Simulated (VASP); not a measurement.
Runs of VASP 6.6.1 on W3F. The cell holds a slab with vacuum, 4 atoms: a = 2.855 Å, b = 2.855 Å, c = 19.444 Å, α = 90.00°, β = 90.00°, γ = 90.00°. 

| cell | gap on the mesh (eV) | largest force (eV/Å) | work function (eV) |
| --- | --- | --- | --- |
| F over (2/6, 2/6) of the surface cell, its height relaxed | none | 1.01 | 5.78 |
| F over (3/6, 3/6) of the surface cell, its height relaxed | none | 0.13 | 5.69 |
| F over (1/6, 1/6) of the surface cell, its height relaxed | none | (b) | - |
| F over (0/6, 2/6) of the surface cell, its height relaxed | none | (a) | 6.25 |

Alike in all rows: task single point; level PBE; potentials or basis VASP PAW PBE potentials, release 64 (W_sv, F); no spin polarisation; k mesh 9 × 9 × 1; cutoff (eV) 520; smearing gaussian 0.1 eV.

Estimate the missing entries.

(a) 0.78; (b) 0.85.

Caveats: an odd number of electrons without spin polarisation forces a metal; a magnetic or distorted state may lie lower.

A k mesh can miss the band edges, and the runs leave out spin-orbit coupling on W.

A gap of «none» marks a metal or a gap under the smearing width.

Not every run made on this cell is shown here.

Timing: 4 timed runs behind this (PBE single point; inputs of 4 atoms) needed 1.8 to 5.8 min of wall time each, on one MPI rank of Intel Xeon Platinum 8488C (Sapphire Rapids). Launch command: `mpirun -np 1 vasp_std > vasp.out`. The hosts were shared with other jobs, which can slow a run.
